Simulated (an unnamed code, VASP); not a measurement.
# Cross-check of Te2W between VASP and the unnamed code

Wanted: the spread between two codes on one cell, functional and k mesh. The structure shown is the end of the VASP relaxation below.

Calculated with the unnamed code; plane waves, with VASP 6.6.1 beside it; single point at LDA and band structure at LDA.

## Step 1: The structure

The cell holds 3 atoms: 2 Te and 1 W. Its edges and angles: a = 3.562 Å, b = 3.562 Å, c = 18.591 Å, α = 90.0°, β = 90.0°, γ = 120.0°. It derives from Te2W. As first built, before any earlier steps moved the atoms (in the runner's words): kind sheets cut from a layered crystal; sheets 1. Vacuum lies along c.

## Step 2: VASP: relaxation, LDA

This run makes the geometry at which the two programs are then compared.

Lines of VASP's logs that name or quote its potential files are left out.

INCAR reads:

```
SYSTEM = Te2W
PREC = Normal
ENCUT = 300
EDIFF = 1E-05
NELM = 120
ISMEAR = 0
SIGMA = 0.05
LREAL = .FALSE.
ALGO = Fast
GGA = CA
NBANDS = 15
LASPH = .TRUE.
LORBIT = 11
LWAVE = .FALSE.
LCHARG = .FALSE.
KPAR = 2
IBRION = 2
NSW = 40
ISIF = 2
EDIFFG = -0.03
POTIM = 0.4
MAXMIX = 40
IDIPOL = 3
LDIPOL = .TRUE.
DIPOL = 0.5 0.5 0.5
```

POSCAR reads:

```
Te2W
1.0
    3.5618964630      0.0000000000      0.0000000000
   -1.7809482310      3.0846928220      0.0000000000
    0.0000000000      0.0000000000     18.5910695801
Te W
2 1
Direct
    0.3333333330      0.6666666670      0.5965805000
    0.3333333330      0.6666666670      0.4034195000
    0.0000000000      0.0000000000      0.5000486850
```

KPOINTS reads:

```
Automatic mesh
0
Gamma
9 9 1
0 0 0
```

Potentials, in the order of the species: Te and W (LDA family, release 64).

Command:

```bash
$ mpirun -np 2 vasp_std
```

Numbers of over 12 decimals in the logs are rounded to 6 here.

What it wrote:

```text
[banner, memory and clock lines left out]
running    2 mpi-ranks, on    1 nodes
 distrk:  each k-point on    1 cores,    2 groups
 distr:  one band on    1 cores,    1 groups

 POSCAR found type information on POSCAR TeW
 POSCAR found :  2 types and       3 ions
 LDA part: xc-table for (Slater(with rela. corr.)+CA(PZ))
 , standard interpolation
 POSCAR, INCAR and KPOINTS ok, starting setup
 FFT: planning ... GRIDC
 FFT: planning ... GRID_SOFT
 FFT: planning ... GRID
 WAVECAR not read
 entering main loop
       N       E                     dE             d eps       ncg     rms          rms(c)
DAV:   1     0.850407481444E+02    0.85041E+02   -0.44331E+03   360   0.572E+02
DAV:   2    -0.133683412006E+02   -0.98409E+02   -0.93258E+02   565   0.130E+02
DAV:   3    -0.224294559717E+02   -0.90611E+01   -0.89296E+01   500   0.467E+01
DAV:   4    -0.226690137885E+02   -0.23956E+00   -0.23917E+00   491   0.958E+00
DAV:   5    -0.226768163963E+02   -0.78026E-02   -0.78022E-02   566   0.153E+00    0.201E+01
RMM:   6    -0.220833261687E+02    0.59349E+00   -0.13997E+00   360   0.579E+00    0.875E+00
RMM:   7    -0.219238471739E+02    0.15948E+00   -0.59256E-01   360   0.378E+00    0.400E+00
RMM:   8    -0.218727276963E+02    0.51119E-01   -0.24455E-01   360   0.265E+00    0.445E-01
RMM:   9    -0.218715917629E+02    0.11359E-02   -0.27529E-02   367   0.123E+00    0.533E-01
RMM:  10    -0.218723070397E+02   -0.71528E-03   -0.70864E-03   390   0.413E-01    0.569E-01
RMM:  11    -0.218733452707E+02   -0.10382E-02   -0.34290E-03   362   0.275E-01    0.539E-01
RMM:  12    -0.218728514003E+02    0.49387E-03   -0.86067E-04   360   0.173E-01    0.477E-01
RMM:  13    -0.218726838997E+02    0.16750E-03   -0.51636E-04   360   0.120E-01    0.331E-01
RMM:  14    -0.218727505664E+02   -0.66667E-04   -0.81531E-04   363   0.141E-01    0.148E-02
RMM:  15    -0.218728335885E+02   -0.83022E-04   -0.14630E-04   338   0.672E-02    0.212E-02
RMM:  16    -0.218728888476E+02   -0.55259E-04   -0.28833E-05   285   0.269E-02    0.478E-02
RMM:  17    -0.218729068959E+02   -0.18048E-04   -0.10355E-05   255   0.156E-02    0.458E-02
RMM:  18    -0.218729290153E+02   -0.22119E-04   -0.13282E-05   252   0.175E-02    0.857E-03
RMM:  19    -0.218729410605E+02   -0.12045E-04   -0.78131E-06   247   0.120E-02    0.429E-03
RMM:  20    -0.218729508241E+02   -0.97637E-05   -0.84859E-07   193   0.571E-03
   1 F= -.21872951E+02 E0= -.21872951E+02  d E =-.218730E+02
 curvature:   0.00 expect dE= 0.000E+00 dE for cont linesearch  0.000E+00
 trial: gam= 0.00000 g(F)=  0.159E-01 g(S)=  0.000E+00 ort = 0.000E+00 (trialstep = 0.100E+01)
 search vector abs. value=  0.159E-01
 bond charge predicted
       N       E                     dE             d eps       ncg     rms          rms(c)
DAV:   1    -0.218838021008E+02   -0.10861E-01   -0.28240E-01   430   0.281E+00    0.389E-01
RMM:   2    -0.218850569205E+02   -0.12548E-02   -0.13474E-02   360   0.661E-01    0.315E-01
RMM:   3    -0.218840729762E+02    0.98394E-03   -0.18017E-03   361   0.296E-01    0.177E-01
RMM:   4    -0.218846284474E+02   -0.55547E-03   -0.46165E-04   376   0.134E-01    0.240E-01
RMM:   5    -0.218844312824E+02    0.19716E-03   -0.28757E-04   364   0.100E-01    0.104E-01
RMM:   6    -0.218843762682E+02    0.55014E-04   -0.17558E-04   352   0.658E-02    0.507E-02
RMM:   7    -0.218843849351E+02   -0.86669E-05   -0.16493E-05   262   0.278E-02
   2 F= -.21884385E+02 E0= -.21884385E+02  d E =-.114341E-01
 trial-energy change:   -0.011434  1 .order   -0.011441   -0.015906   -0.006977
 step:   1.7813(harm=  1.7813)  dis= 0.03187  next Energy=   -21.887118 (dE=-0.142E-01)
 bond charge predicted
       N       E                     dE             d eps       ncg     rms          rms(c)
DAV:   1    -0.218866365645E+02   -0.22603E-02   -0.17276E-01   395   0.220E+00    0.262E-01
RMM:   2    -0.218867338798E+02   -0.97315E-04   -0.64541E-03   360   0.495E-01    0.104E-01
RMM:   3    -0.218868398745E+02   -0.10599E-03   -0.83053E-04   364   0.191E-01    0.118E-01
RMM:   4    -0.218868373488E+02    0.25257E-05   -0.22721E-04   385   0.986E-02    0.739E-02
RMM:   5    -0.218868287662E+02    0.85826E-05   -0.55117E-05   334   0.471E-02
   3 F= -.21886829E+02 E0= -.21886829E+02  d E =-.138779E-01
 curvature:  -0.89 expect dE=-0.580E-04 dE for cont linesearch -0.194E-04
 trial: gam= 0.00000 g(F)=  0.651E-04 g(S)=  0.000E+00 ort =-0.588E-03 (trialstep = 0.116E+01)
 search vector abs. value=  0.651E-04
 reached required accuracy - stopping structural energy minimisation
```

OUTCAR, selected parts (step 2):

```text
ion  position               nearest neighbor table
   1  0.333  0.667  0.597-   3 2.73   3 2.73   3 2.73   2 3.59
   2  0.333  0.667  0.403-   3 2.73   3 2.73   3 2.73   1 3.59
   3  0.000  0.000  0.500-   1 2.73   1 2.73   1 2.73   2 2.73   2 2.73   2 2.73

  LATTYP: Found a hexagonal cell.
 ALAT       =     3.5618964630
 C/A-ratio  =     5.2194300910

 Subroutine GETGRP returns: Found  6 space group operations
 (whereof  6 operations were pure point group operations)

The static configuration has the point symmetry C_3v.

 Found     12 irreducible k-points:

   k-points           NKPTS =     12   k-points in BZ     NKDIM =     12   number of bands    NBANDS=     15

   dimension x,y,z NGX =    16 NGY =   16 NGZ =   80
   dimension x,y,z NGXF=    32 NGYF=   32 NGZF=  160

   ENCUT  =  300.0 eV  22.05 Ry    4.70 a.u.   5.03  5.03 26.26*2*pi/ulx,y,z

   NELECT =      18.0000    total number of electrons

 k-points in reciprocal lattice and weights: Automatic mesh
   0.00000000  0.00000000  0.00000000       0.012
   0.11111111  0.00000000  0.00000000       0.074
   0.22222222  0.00000000  0.00000000       0.074
   0.33333333  0.00000000  0.00000000       0.074
   0.44444444  0.00000000  0.00000000       0.074
   0.11111111  0.11111111  0.00000000       0.074
   0.22222222  0.11111111  0.00000000       0.148
   0.33333333  0.11111111  0.00000000       0.148
   0.44444444  0.11111111  0.00000000       0.074
   0.22222222  0.22222222  0.00000000       0.074
   0.33333333  0.22222222  0.00000000       0.148
   0.33333333  0.33333333  0.00000000       0.025

 dipolmoment           0.000000      0.000000     -0.000141 electrons x Angstroem

 average (electrostatic) potential at core
       1 -95.4876       2 -95.4860       3 -46.5154

 E-fermi :  -0.4498

 k-point     1 :       0.0000    0.0000    0.0000
  band No.  band energies     occupation
    ...
      5      -2.6355      2.00000
      6      -2.3892      2.00000
      7      -1.6641      2.00000
      8      -1.6641      2.00000
      9      -1.0123      2.00000
     10       2.4612      0.00000
     11       2.4612      0.00000
     12       2.7907      0.00000
     13       2.7908      0.00000
     14       3.5101      0.00000
    ...

 k-point     2 :       0.1111    0.0000    0.0000
  band No.  band energies     occupation
    ...
      5      -2.7633      2.00000
      6      -2.4895      2.00000
      7      -1.9075      2.00000
      8      -1.5261      2.00000
      9      -1.0596      2.00000
     10       1.9376      0.00000
     11       1.9448      0.00000
     12       2.4467      0.00000
     13       2.6732      0.00000
     14       3.8779      0.00000
    ...

 k-point     3 :       0.2222    0.0000    0.0000
  band No.  band energies     occupation
    ...
      5      -3.5144      2.00000
      6      -2.4197      2.00000
      7      -2.0969      2.00000
      8      -1.7402      2.00000
      9      -1.3628      2.00000
     10       1.1381      0.00000
     11       1.7343      0.00000
     12       1.7833      0.00000
     13       3.0652      0.00000
     14       4.3432      0.00000
    ...

  Total       -1.9936942     -1.9936942     -0.0115045     -0.0000000      0.0000000      0.0000000
  in kB      -15.6376514    -15.6376514     -0.0902358     -0.0000000      0.0000000      0.0000000
  external PRESSURE =     -10.4551796 kB  Pullay stress =       0.0000000 kB

  energy-cutoff  :      300.00
  volume of cell :      204.27
      direct lattice vectors                 reciprocal lattice vectors
     3.561896463  0.000000000  0.000000000     0.280749317  0.162090694  0.000000000
    -1.780948231  3.084692822  0.000000000     0.000000000  0.324181388  0.000000000
     0.000000000  0.000000000 18.591069580     0.000000000  0.000000000  0.053789267

 POSITION                                       TOTAL-FORCE (eV/Angst)
 -----------------------------------------------------------------------------------
     -0.00000      2.05646     11.06057         0.000000     -0.000000      0.001838
     -0.00000      2.05646      7.53187        -0.000000      0.000000     -0.029915
     -0.00000      0.00000      9.29507        -0.000000     -0.000000      0.028078
 -----------------------------------------------------------------------------------
    total drift:                                0.000003     -0.000002      0.000891

  FREE ENERGIE OF THE ION-ELECTRON SYSTEM (eV)
  ---------------------------------------------------
  free  energy   TOTEN  =       -21.8868287662 eV

  energy  without entropy=      -21.8868287662  energy(sigma->0) =      -21.88682877

 reached required accuracy - stopping structural energy minimisation

 vacuum level on the upper side and lower side of the slab         4.339         4.341

 total charge
# of ion       s       p       d       tot
------------------------------------------
    1        1.385   2.010   0.070   3.466
    2        1.385   2.011   0.071   3.467
    3        0.518   0.522   4.250   5.290
--------------------------------------------------
tot          3.289   4.543   4.391  12.223

[... 3 further parts left out ...]
```

CONTCAR:

```
Te2W
   1.00000000000000
     3.5618964630000001    0.0000000000000000    0.0000000000000000
    -1.7809482310000000    3.0846928220000001    0.0000000000000000
     0.0000000000000000    0.0000000000000000   18.5910695801000010
  Te              W
     2     1
Direct
     0.3333333329999988    0.6666666670000012    0.5949399717224630
     0.3333333329999988    0.6666666670000012    0.4051338334727773
     0.0000000000000000    0.0000000000000000    0.4999748798047627
```

This run has no spin polarisation, so a moment on W, if there is one, isn't seen. The data set W keeps the semicore shell frozen, which is cheaper and a little less accurate. The run keeps the 6 symmetry operations of its start, so it cannot find a distortion of lower symmetry.

## Step 3: unnamed code: single point, LDA

The unnamed code runs on its default PAW (the set named soft_2) files.

The same cell, functional (in two slightly different forms), mesh and smearing now go to the unnamed code, which takes its cutoff from its data sets.

input.yaml reads:

```yaml
crystal:
  lattice:
    - [3.56189646, 0.0, 0.0]
    - [-1.78094823, 3.08469282, 0.0]
    - [0.0, 0.0, 18.59106958]
  atoms:
    - { symbol: Te, position: [0.33333333, 0.66666667, 0.59493997] }
    - { symbol: Te, position: [0.33333333, 0.66666667, 0.40513383] }
    - { symbol: W, position: [0.0, 0.0, 0.49997488] }
hamiltonian:
  xc: lda
  pseudopotentials: { kind: paw }
kpoints:
  mp_grid: { grid: [9, 9, 1] }
scf:
  occupations: { method: gaussian, width: 0.05 }
  n_extra_bands: 4
efield:
  axis: 3
  dipole_correction: true
  ramp_width: 0.04
output:
  forces: true
  eigenvalues: true
  write_density: true
  write_potential: true
  elf: true
  volumetric_format: npy
```

Command:

```bash
$ dft run input.yaml --threads 2 --pin off --max-ram 4608MiB --backend cpu --events-out ev --progress --plain --runs-dir out
```

What it wrote:

```text
scf.n_extra_bands = 4 over 23 filled bands (N_el = 46.0): the run solves 27 bands
Engine: dft, aarch64-unknown-linux-gnu
Pseudopotentials: kind: paw
Pseudopotential: Te, paw, valence charge 16, recommended cutoff 420 eV (normal), Te.paw
Pseudopotential: W, paw, valence charge 14, recommended cutoff 420 eV (normal), W.paw
Functional definition: SPW92
  exchange = slater_x
  correlation = pw_c
Crystal: 3 atoms, lattice volume = 204.267 Å³
Basis set: ecut = 420 eV, 3957 PW (Γ)
Bands: 27, of which v1, the nominal top of the filled ones, is band 23 counted from 1 (22 counted from 0)
Symmetry: 6 space group operations
Space group: P3m1 (ITA 156), of the structure as read, at distance tolerance 5.9e-5 Å
k-points: 12 of 81 (time reversal used)
Non-local potential: Te, projectors of the file, l = 0: 2, l = 1: 2, l = 2: 2, l = 3: 2
Non-local potential: W, projectors of the file, l = 0: 3, l = 1: 2, l = 2: 2, l = 3: 1
PAW form: soft (Blöchl's): semilocal exchange-correlation on the pseudo side does not see the compensation charge
PAW frozen core: Te, regenerated for the run's functional, and the local potential with it (the file was generated under x = pbe(κ = 0.804, μ = 0.219515), c = pbe(β = 0.066725))
PAW frozen core: W, regenerated for the run's functional, and the local potential with it (the file was generated under x = pbe(κ = 0.804, μ = 0.219515), c = pbe(β = 0.066725))
PAW one-centre angular grid: Te, 590 points (default); XC on 64 Gauss nodes
PAW one-centre angular grid: W, 590 points (default); XC on 64 Gauss nodes
Initial density: superposition of atomic densities (neutral atoms: chi_scale 0, normalization atom), corrected by the library's trained network
Initial wavefunctions: pseudopotential atomic-orbital guess
Functional: x = slater, c = lda
SCF iter   1: F=—  HF=-23784.329023 eV  |F-HF|=—  |Δ(HF+E_count)|=         —  Δρ=4.13e-3  dr2=2.75e-2  ethr=1.77e-3  p=0.000 e·Å  D=3.96e-5 V/Å  ΔV_dip=-0.00 eV  dr2_dipole=1.37e-6  V_vac-E_F(+/−)=4.83/4.83 eV  ⟨swp⟩=9.3  Hψ=1633  notcnv=0
efield: sawtooth ramp at fractional position 0.9800 (placed from the atoms, in the widest stretch of the axis that holds none; the zero of the levels goes with the place), width 0.0400; the density the first Hamiltonian is built on has a dipole p = 0.000 e·Å; the dipole correction subtracts the counter field D = 3.96e-5 V/Å, which shifts the + side's vacuum level by -0.00 eV against the − side's; the planar-averaged density in the ramp window peaks in size at 5.1e-5 e/Å³
preconditioner: auto → Resta (q_TF=auto, 2.128 Å⁻¹)  ε∞=3.4  [insulator: Δε(μ)=0.966 eV  Ē_g=7.149 eV  σ=0.050 eV  W_gap=1.00  n_scr=30 (ndim 8)  ℏωp=11.0 eV  f_vac=0.609  D(μ)=0.00/eV (n_scr^D=0)  ε∞_Penn≈3.4  vacuum switching on, ρ_ref=3.7e-3 e/Å³]
SCF iter   2: F=—  HF=-23784.326153 eV  |F-HF|=—  |Δ(HF+E_count)|=   2.87e-3  Δρ=2.27e-3  dr2=1.12e-2  ethr=5.99e-5  p=0.000 e·Å  D=2.78e-4 V/Å  ΔV_dip=-0.01 eV  dr2_dipole=2.45e-6  V_vac-E_F(+/−)=4.65/4.66 eV  ⟨swp⟩=2.4  Hψ=660  notcnv=0
SCF iter   3: F=—  HF=-23784.325933 eV  |F-HF|=—  |Δ(HF+E_count)|=   2.19e-4  Δρ=1.25e-3  dr2=5.07e-3  ethr=2.44e-5  p=-0.000 e·Å  D=-2.45e-5 V/Å  ΔV_dip=0.00 eV  dr2_dipole=2.54e-6  V_vac-E_F(+/−)=4.70/4.70 eV  ⟨swp⟩=2.0  Hψ=453  notcnv=0
SCF iter   4: F=—  HF=-23784.325727 eV  |F-HF|=—  |Δ(HF+E_count)|=   2.07e-4  Δρ=1.67e-4  dr2=7.78e-5  ethr=1.10e-5  p=0.000 e·Å  D=2.34e-4 V/Å  ΔV_dip=-0.00 eV  dr2_dipole=6.88e-7  V_vac-E_F(+/−)=4.61/4.61 eV  ⟨swp⟩=2.0  Hψ=383  notcnv=0
SCF iter   5: F=—  HF=-23784.325729 eV  |F-HF|=—  |Δ(HF+E_count)|=   2.36e-6  Δρ=5.77e-5  dr2=3.00e-5  ethr=1.69e-7  p=-0.000 e·Å  D=-1.08e-4 V/Å  ΔV_dip=0.00 eV  dr2_dipole=6.49e-6  V_vac-E_F(+/−)=4.60/4.60 eV  ⟨swp⟩=2.4  Hψ=510  notcnv=0
SCF iter   6: F=—  HF=-23784.325736 eV  |F-HF|=—  |Δ(HF+E_count)|=   6.64e-6  Δρ=3.83e-5  dr2=2.71e-5  ethr=6.51e-8  p=0.001 e·Å  D=4.60e-4 V/Å  ΔV_dip=-0.01 eV  dr2_dipole=8.62e-6  V_vac-E_F(+/−)=4.59/4.60 eV  ⟨swp⟩=2.0  Hψ=381  notcnv=0
SCF iter   7: F=—  HF=-23784.325735 eV  |F-HF|=—  |Δ(HF+E_count)|=   1.05e-6  Δρ=1.50e-5  dr2=1.87e-6  ethr=5.89e-8  p=0.000 e·Å  D=2.18e-4 V/Å  ΔV_dip=-0.00 eV  dr2_dipole=3.42e-7  V_vac-E_F(+/−)=4.59/4.59 eV  ⟨swp⟩=2.0  Hψ=352  notcnv=0
SCF iter   8: F=—  HF=-23784.325735 eV  |F-HF|=—  |Δ(HF+E_count)|=   5.49e-7  Δρ=4.21e-6  dr2=1.20e-7  ethr=4.06e-9  p=0.000 e·Å  D=1.69e-4 V/Å  ΔV_dip=-0.00 eV  dr2_dipole=1.32e-8  V_vac-E_F(+/−)=4.59/4.59 eV  ⟨swp⟩=2.0  Hψ=404  notcnv=0
SCF iter   9: F=-23784.325735 eV  HF=-23784.325735 eV  |F-HF|=1.64e-9  |Δ(HF+E_count)|=   7.45e-8  Δρ=8.64e-7  dr2=4.99e-9  ethr=2.17e-10  p=0.000 e·Å  D=1.60e-4 V/Å  ΔV_dip=-0.00 eV  dr2_dipole=2.35e-10  V_vac-E_F(+/−)=4.59/4.59 eV  ⟨swp⟩=12.2  Hψ=2540  notcnv=0
SCF 1 converged in 9 iterations: F = -23784.325735 eV  dr2 = 4.99e-9
  greatest PAW one-centre occupation: 1.000 electrons in one spin orbital (limit 2), on the W atom at site 2 (counted from 0), in its partial waves of l = 0
WARN: The output density's exchange-correlation potential varies sharply where the density is thin. Do not read a vacuum level from v_tot or v_xc, or from such a field of the output density. On a cell that repeats whose density bears no net charge and no dipole along the vacuum's axis use v_es (v_loc + v_h of the components); under efield.dipole_correction with no amplitude use v_es + v_field, which holds any externa [...]
SCF converged after 9 iterations
Free energy (F): -23784.325735 eV
Harris-Foulkes:  -23784.325735 eV  (|F-HF|=1.64e-9)
Internal energy: -23784.325735 eV  (E = F + TS)
E sigma→0 (E₀):  -23784.325735 eV
Fermi energy:    1.845761 eV
Dipole field:    D = 0.000140 V/Å  (p = 0.000158 e·Å, saw-weighted, corrected)
Work function:   Φ+ = 4.5862 eV   Φ− = 4.5889 eV
Levels:          The Fermi level and band energies are counted from a zero that moves with the ramp; work functions are not
--- Per-component energies (eV) ---
  E_band       = -1122.633352
  E_kinetic    = 816.463703
  E_local      = -30147.493401  (includes V_loc(G=0)·N_el)
  E_nonlocal   = -601.266112
  E_hartree    = 15078.168291
  E_xc         = -513.023008
  E_vxc        = -449.114199  (∫ρ·V_xc dr)
  E_paw        = -17331.192954  (= ΣΔE_a)
  E_vpaw       = -897.549922  (= ΣTr[D̂ρ^β])
  E_aug_tail   = -0.000433  (compensation charges beyond the density's cutoff)
  E_efield     = 0.000000  (sawtooth field / dipole correction)
  E_vefield    = 0.000002  (∫n·V_field dr)
  E_ewald      = 8912.377704
  E_core_change = 1.640475  (= ΣΔE_core)
  E_smearing   = -0.000000  (= −TS)
  E_closure    = 0.000000  (closes the sum)
  Σ components = -23784.325735   (vs F -23784.325735, Δ=0.00e0)
--- Forces (eV/Å), atoms counted from 1 ---
  atom   1  Te     0.00000000    -0.00000000     0.00698545
  atom   2  Te    -0.00000000    -0.00000000    -0.03451327
  atom   3  W      0.00000000     0.00000000     0.02751365
  max |Σ_I F_I| component: 1.42e-5 eV/Å
--- Band table (eV; the first three rows and the last of 12) ---
  k-point 0: bands = [... 19 lower, -0.3805, 0.3734, 0.3734, 1.0184, 4.4663, 4.4663, 4.7932, 4.7932]
  k-point 1: bands = [... 19 lower, -0.4518, 0.1283, 0.4927, 0.9710, 3.9471, 3.9564, 4.4545, 4.6821]
  k-point 2: bands = [... 19 lower, -0.3862, -0.0626, 0.2613, 0.6677, 3.1623, 3.7614, 3.8017, 5.0817]
  k-point 11: bands = [... 19 lower, -1.7999, -1.6959, -0.3585, 1.3679, 2.3236, 3.6433, 4.2692, 5.8256]
```

Elapsed: 7.2 s, on 2 threads of Arm Neoverse N1, shared host; peak memory 0.38 GiB.

The column dr2 measures how far the density is from self-consistency, as an energy; F and HF (Harris–Foulkes) agree once it is small.

## Step 4: Comparison

Known differences besides the potentials themselves: the two LDA forms differ slightly; the data sets hold 46 valence electrons in the unnamed code (default PAW (the set named soft_2) files) and 18 in VASP; the cutoff is 420 eV in the unnamed code and 300 eV in VASP (PREC = Normal); VASP's log shows a relativistic correction to its local exchange, the unnamed code's none. Total energies have different zeros and are not compared.

The two programs side by side:

```csv
quantity,unnamed code,VASP,difference
gap on the k mesh (eV),0.956,0.955,+0.001
```

At this near-relaxed geometry the largest component of a force difference is 5 meV/Å. A gap on the mesh is an upper bound, since the band edges may lie between its points; neither run holds spin-orbit coupling, which can move the band edges of a compound of W. VASP's last cycles still show a density residual of 7e-03, so its state may not be settled.

(Part 1 of 2 ends here.)

[Lines on the potential files, build, host, timing and source positions are cut from VASP's logs without a mark.]

[Logs are printed without paths, hosts, clocks, repeated set-up lines and the standing remarks that a program may print on its own settings, such as how far it seeks lower states.]

[Hosts, paths, dates, database ids (printed as entryN), source tags and the programs' standing remarks are cut or masked in the printed files.]
